For the lattice and the two Raman modes of white tin, PBEsol is the sensible first choice. Tin is a soft metal whose vibrations depend strongly on how far apart the atoms are, so a functional has to get the volume right before its frequencies mean much. LDA usually binds such metals too tightly and PBE too loosely; PBEsol, in principle as cheap as PBE, was built to correct this in solids. A meta-GGA such as r2SCAN may treat the partly directional bonds better, at a higher price. A hybrid costs far more again, and its exact exchange has no clear claim to improve a metal. With so small a primitive cell the PBEsol work takes minutes on one core, and PBE at the same settings shows how much the choice matters.

The measurements are taken from "Response of the mode Grüneisen parameters with anisotropic compression: A pressure and temperature dependent Raman study of β-Sn" (Physical Review B, 2020). Only the Raman lines were measured there. The lattice constants derive from an equation of state from earlier compression work, not from the Raman sample.

| quantity, as the paper describes it | measured | unit | conditions | method | source |
| --- | --- | --- | --- | --- | --- |
| Raman mode: B1g | 40.0 | cm⁻¹ | 300 K | Raman scattering, 514.5 nm; 99.5% pure Sn shot in diamond anvil cell with KBr medium | this paper |
| Raman mode: Eg | 125.1 | cm⁻¹ | 300 K | Raman scattering, 514.5 nm; 99.5% pure Sn shot in diamond anvil cell with KBr medium | this paper |
| a | 5.8321 | Å | 300 K | X-ray diffraction, earlier work | earlier work, as cited there |
| c | 3.1823 | Å | 300 K | X-ray diffraction, earlier work | earlier work, as cited there |
| bulk modulus: B0, Birch-Murnaghan equation of state | 54.7 ± 0.5 | GPa | 300 K | room-temperature compression, equation-of-state fit | earlier work, as cited there |

The B1g line lies close to the laser line and is the harder one to place; the usual room-temperature value, as recalled, is about 42 cm⁻¹. The authors note a slight difference from earlier work for this mode and credit it to their better optics close to the laser line. The bulk modulus is less certain than its error suggests. The paper lists two other fits, 50.2 ± 0.5 and 56.82 GPa, with pressure derivatives of 4.9 and 2.3 where the tabled fit has 4.5. The volumes of the three fits agree within 0.1 %, so the volume is a firm reference, though a and c themselves are given without errors.

The phonon run, made with VASP 6.6.1, has two steps. The first relaxes the cell (`ISIF = 3`) with PBEsol (`GGA = PS`); the second displaces the atoms (`IBRION = 6`) by 0.015 Å. In the output the degenerate pair at 129.48 cm⁻¹ is Eg, the single line at 38.33 cm⁻¹ is B1g, and the three zeros are the acoustic modes.

Input file:

```
=== INCAR.step1 ===
PREC = Accurate ; ENCUT = 600
EDIFF = 1E-8 ; ISMEAR = 0
SIGMA = 0.03 ; LREAL = F
LASPH = T ; NELM = 80
ALGO = Normal ; ISIF = 3
LWAVE = F ; LCHARG = F
GGA = PS ; IBRION = 2
NSW = 40 ; EDIFFG = -0.002
=== INCAR.step2 ===
PREC = Accurate ; ENCUT = 600
EDIFF = 1E-8 ; ISMEAR = 0
SIGMA = 0.03 ; LREAL = F
LASPH = T ; NELM = 80
ALGO = Normal ; ISIF = 2
LWAVE = F ; LCHARG = F
GGA = PS ; IBRION = 6
NFREE = 2 ; POTIM = 0.015
NSW = 1
=== KPOINTS ===
regular mesh
0
Gamma
  12 12 12
=== POSCAR at the start ===
Sn
1.0
   -2.9136480455      2.9136480455      1.5811265831
    2.9136480455     -2.9136480455      1.5811265831
    2.9136480455      2.9136480455     -1.5811265831
  Sn
     2
Direct
     0.0000000000000000    0.0000000000000000    0.0000000000000000
     0.7500000000000000    0.2500000000000000    0.5000000000000000
=== PAW datasets ===
Sn_d (PBE set)
[the cell comes from an earlier relaxation]
```

Run as:

```
cp INCAR.step1 INCAR
mpirun -np 1 vasp_std > vasp.out
cp CONTCAR POSCAR
cp INCAR.step2 INCAR
mpirun -np 1 vasp_std > vasp.out
```

Output ([...] marks what is left out):

```
--- OSZICAR ---
[last line of the first step]
   2 F= -.85224378E+01 E0= -.85222016E+01  d E =-.648172E-06
--- OUTCAR ---
 The point group associated with its full space group is D_4h.
 Subroutine INISYM returns: Found 16 space group operations
 Found    163 irreducible k-points:
   k-points           NKPTS =    163   k-points in BZ     NKDIM =    163   number of bands    NBANDS=     18
[...]
   1 f  =    3.881666 THz    24.389227 2PiTHz  129.478444 cm-1    16.053274 meV
   2 f  =    3.881666 THz    24.389227 2PiTHz  129.478444 cm-1    16.053274 meV
   3 f  =    1.149078 THz     7.219872 2PiTHz   38.329127 cm-1     4.752204 meV
   4 f  =    0.000000 THz     0.000000 2PiTHz    0.000000 cm-1     0.000000 meV
   5 f  =    0.000000 THz     0.000000 2PiTHz    0.000000 cm-1     0.000000 meV
   6 f/i=    0.000000 THz     0.000000 2PiTHz    0.000000 cm-1     0.000000 meV
```

Time: 28 min of wall time (28 min of CPU time) on 1 MPI rank of Intel Xeon Platinum 8488C (Sapphire Rapids), shared host; peak memory 0.8 GiB.

The lines `ISMEAR = 0` and `SIGMA = 0.03`, like the 12×12×12 mesh, were chosen for a semiconductor, yet the cell came out metallic at every level. For a metal this mesh is coarse and the smearing narrow, which leaves an error of unknown size in all the rows.

The lattice constants come from a separate relaxation that starts from an already relaxed cell and stops after one ionic step with "reached required accuracy". Doubling the components 2.9136 and 1.5811 Å of the lattice vectors gives a and c.

Input:

```
=== INCAR ===
SYSTEM = Sn
ALGO = Normal
EDIFF = 1E-7
EDIFFG = -0.005
ENCUT = 600
GGA = PS
IBRION = 2
ISIF = 3
ISMEAR = 0
LASPH = .True.
LCHARG = .False.
LREAL = .False.
LWAVE = .False.
NELM = 80
NSW = 90
PREC = Accurate
SIGMA = 0.03
=== KPOINTS ===
k-points
0
Gamma
  12 12 12
  0 0 0
=== POSCAR ===
Sn
1.0
   -2.9136480455      2.9136480455      1.5811265831
    2.9136480455     -2.9136480455      1.5811265831
    2.9136480455      2.9136480455     -1.5811265831
  Sn
     2
Direct
     0.0000000000000000    0.0000000000000000    0.0000000000000000
     0.7500000000000000    0.2500000000000000    0.5000000000000000
=== PAW datasets ===
Sn_d (PBE set)
[the cell comes from an earlier relaxation]
```

Launched with:

```
mpirun -np 1 vasp_std > vasp.out
```

What it prints ([...] marks what is left out):

```
--- OSZICAR ---
N       E                     dE             d eps       ncg     rms          rms(c)
[...]
DAV:  12    -0.852243718853E+01    0.15288E-06   -0.29702E-08  3158   0.239E-03    0.138E-04
DAV:  13    -0.852243719398E+01   -0.54547E-08   -0.76286E-09  3140   0.126E-03
   1 F= -.85224372E+01 E0= -.85221995E+01  d E =-.852244E+01
--- OUTCAR ---
 The point group associated with its full space group is D_4h.
 Subroutine INISYM returns: Found 16 space group operations
 Found    163 irreducible k-points:
   k-points           NKPTS =    163   k-points in BZ     NKDIM =    163   number of bands    NBANDS=     18
[...]
  in kB        0.1152224      0.1152224     -0.1088118      0.0000000      0.0000000      0.0000000
  external PRESSURE =       0.0405443 kB  Pullay stress =       0.0000000 kB
[...]
 VOLUME and BASIS-vectors are now :
  energy-cutoff  :      600.00
  volume of cell :       53.69
      direct lattice vectors                 reciprocal lattice vectors
    -2.913648046  2.913648046  1.581126583     0.000000000  0.171606176  0.316230215
     2.913648046 -2.913648046  1.581126583     0.171606176  0.000000000  0.316230215
     2.913648046  2.913648046 -1.581126583     0.171606176  0.171606176  0.000000000
[...]
 POSITION                                       TOTAL-FORCE (eV/Angst)
      0.00000      0.00000      0.00000         0.000000      0.000000      0.000000
      0.00000      2.91365      0.79056        -0.000000     -0.000000     -0.000000
[...]
  FREE ENERGIE OF THE ION-ELECTRON SYSTEM (eV)
  free  energy   TOTEN  =        -8.5224371940 eV
  energy  without entropy=       -8.5219618625  energy(sigma->0) =       -8.52219953
[...]
 reached required accuracy - stopping structural energy minimisation
[...]
```

The run used 2.1 min of wall time (2.1 min of CPU time) on 1 MPI rank of Intel Xeon Platinum 8259CL at 2.50GHz (Skylake/Cascade Lake), shared host; peak memory 0.31 GiB.

All these runs treat the nuclei as static and the vibrations as harmonic, and the inputs leave out spin–orbit coupling.

| quantity | level | computed | measured | computed − measured | CPU time in min (processor) |
| --- | --- | --- | --- | --- | --- |
| B1g Raman mode (cm⁻¹) | PBEsol | 38.3 | 40.0 | −1.7 (−4.2 %) | 28 (Xeon 8488C) |
|  | PBE | 34.7 |  | −5.3 (−13.3 %) | 13 (Xeon 8488C) |
| Eg Raman mode (cm⁻¹) | PBEsol | 129.5 | 125.1 | +4.4 (+3.5 %) | 28 (Xeon 8488C) |
|  | PBE | 119.3 |  | −5.8 (−4.6 %) | 13 (Xeon 8488C) |
| lattice constant a (Å) | PBEsol | 5.827 | 5.8321 | −0.005 (−0.1 %) | – |
|  | PBE | 5.929 |  | +0.097 (+1.7 %) | – |
| lattice constant c (Å) | PBEsol | 3.162 | 3.1823 | −0.020 (−0.6 %) | – |
|  | PBE | 3.229 |  | +0.047 (+1.5 %) | – |
| bulk modulus (GPa) | PBE, coarse k mesh, 300 eV (equation of state) | 47.5 | 54.7 ± 0.5 | −7.2 (−13.2 %) | 1.3 (Xeon 8259CL) |
|  | PBE+D3(BJ) (equation of state) | 53.7 |  | −1.0 (−1.9 %) | 15 (Xeon 6975P) |
|  | PBEsol (equation of state) | 56.0 |  | +1.3 (+2.5 %) | 26 (Xeon 8259CL) |

Zero-point motion and heat lengthen the axes of a soft metal by very roughly half a percent, as recalled, and more along c than along a in tin. A good static cell should therefore be slightly too small, as the PBEsol cell is, though its volume, 0.8 % below the measured one, covers only about half of that allowance. The PBE volume is 4.9 % too large, and the thermal allowance makes that miss worse.

By a rough estimate, the volume can also account for most of the gap between the two functionals in the modes. The paper's compressed end point at 10.86 GPa, with B1g at 52.1 and Eg at 171.0 cm⁻¹, implies average Grüneisen parameters of roughly 1.7 and 2. The PBEsol cell is about 5.4 % smaller than the PBE cell, which should raise B1g by roughly 10 % and Eg by roughly 12 %; the runs show roughly 11 % and 9 %. No closer match can be expected, since c/a shrinks much more under pressure than between these two cells. A PBE phonon run at the measured cell would test this directly.

What is left of the PBEsol errors is harder to assign. Eg is 3.5 % too high. By volume alone the missing expansion would explain perhaps half of that. The paper's analysis by direction, however, ties Eg almost entirely to strain along a, and the PBEsol cell is short mainly along c, so the true share is probably much smaller. The paper also finds almost no further effect of temperature on Eg at fixed volume. B1g is too low, although heating at fixed volume lowers it in the experiment, which the authors attribute to the mode's sensitivity to c/a. If that trend continues down to a static lattice, the static value ought to lie above the measured one, and temperature makes this miss larger rather than smaller. The mesh, the functional and the absent spin–orbit coupling all remain possible causes; a denser mesh with broader smearing would be the first test.

For the bulk modulus, PBEsol and PBE+D3(BJ) both fall within the span of the three experimental fits. Their pressure derivatives, 4.9 and 5.1, are closest to that of the 50.2 GPa fit, against which both are too stiff, by 5.8 and 3.5 GPa. Thermal softening, by rough expectation several percent, could remove part of this. The PBE value of 47.5 GPa lies below every fit, but it was made with a coarser mesh, a lower cutoff and another dataset, so it is no clean test of the functional. The PBE equation of state at the finer settings did not finish in time, nor did those of LDA and r2SCAN, the LDA phonons and an RPBE relaxation.

| quantity | level | computed | measured | computed − measured | CPU time in min (processor) |
| --- | --- | --- | --- | --- | --- |
| B1g Raman mode (cm⁻¹) | r2SCAN | 41.5 | 40.0 | +1.5 (+3.7 %) | 78 (Xeon 8488C) |
| Eg Raman mode (cm⁻¹) | r2SCAN | 124.4 | 125.1 | −0.7 (−0.5 %) | 78 (Xeon 8488C) |
| lattice constant a (Å) | PBE, coarse k mesh, 300 eV | 5.955 | 5.8321 | +0.123 (+2.1 %) | – |
|  | PBE+D3(BJ) | 5.850 |  | +0.018 (+0.3 %) | – |
|  | r2SCAN | 5.880 |  | +0.048 (+0.8 %) | – |
|  | AM05 | 5.824 |  | −0.008 (−0.1 %) | – |
|  | HSE06, 6×6×6 mesh | 5.869 |  | +0.037 (+0.6 %) | – |
| lattice constant c (Å) | PBE, coarse k mesh, 300 eV | 3.192 | 3.1823 | +0.009 (+0.3 %) | – |
|  | PBE+D3(BJ) | 3.176 |  | −0.006 (−0.2 %) | – |
|  | r2SCAN | 3.190 |  | +0.007 (+0.2 %) | – |
|  | AM05 | 3.163 |  | −0.020 (−0.6 %) | – |
|  | HSE06, 6×6×6 mesh | 3.161 |  | −0.021 (−0.7 %) | – |

PBEsol clearly improves on PBE for the cell and for B1g, but hardly for Eg. AM05 gives practically the same cell. PBE+D3(BJ) comes nearer in volume, 0.4 % too large, as does HSE06 on its coarser mesh, 0.6 % too large, though a static cell should be slightly too small; r2SCAN and the coarse PBE settings are nearer for c alone. On the bulk modulus PBE+D3(BJ) cannot be separated from PBEsol, and it took 15 CPU minutes against 26, though on a different processor. The PBE phonon run was also cheaper, 13 minutes against 28, but at equal mesh, cutoff and number of relaxation steps, so the shared hosts may matter more here than the functional. r2SCAN comes nearer for Eg and equally near for B1g, where it also errs on the expected side and would be clearly nearer against the recalled 42 cm⁻¹; its phonons took 78 minutes against 28 on the same type of processor. Its larger cell should have lowered both modes relative to PBEsol, yet only Eg drops, so for B1g volume is not the whole story. The close Eg value also owes something to that cell, which is 1.9 % too large in volume: by the same rough estimate as above, Eg would come out roughly 3 % too high at the measured volume, no better than PBEsol, and higher still if it follows a, where most of that excess lies.

The paper's own SCAN calculation puts B1g at 47.1 and Eg at 129.6 cm⁻¹. Its authors take agreement within 7.1 cm⁻¹ as sufficient, but for B1g that is 18 %. Its cutoff, valence and smearing differ too much from those used here to blame the functional.

The shape of the cell carries a warning as well. The ratio c/a is 0.546 in experiment, 0.545 with PBE and 0.543 with PBEsol, AM05 and PBE+D3(BJ), and 0.542 with r2SCAN, but it falls below experiment by roughly 1.3 % with HSE06 and roughly 1.8 % with the coarse PBE settings. The last two share a 6×6×6 mesh, which may be the reason, though both also ran at lower cutoffs, 520 and 300 eV.

For other soft p-block metals, the habit of checking the volume before judging a frequency carries over, as does the need for a mesh and smearing fit for a metal. The small B1g error does not: PBE, PBEsol and r2SCAN spread over 7 cm⁻¹ in a mode of 40, and a similar low mode elsewhere could land anywhere in such a range. In lead or bismuth, moreover, spin–orbit coupling is too strong to leave out.
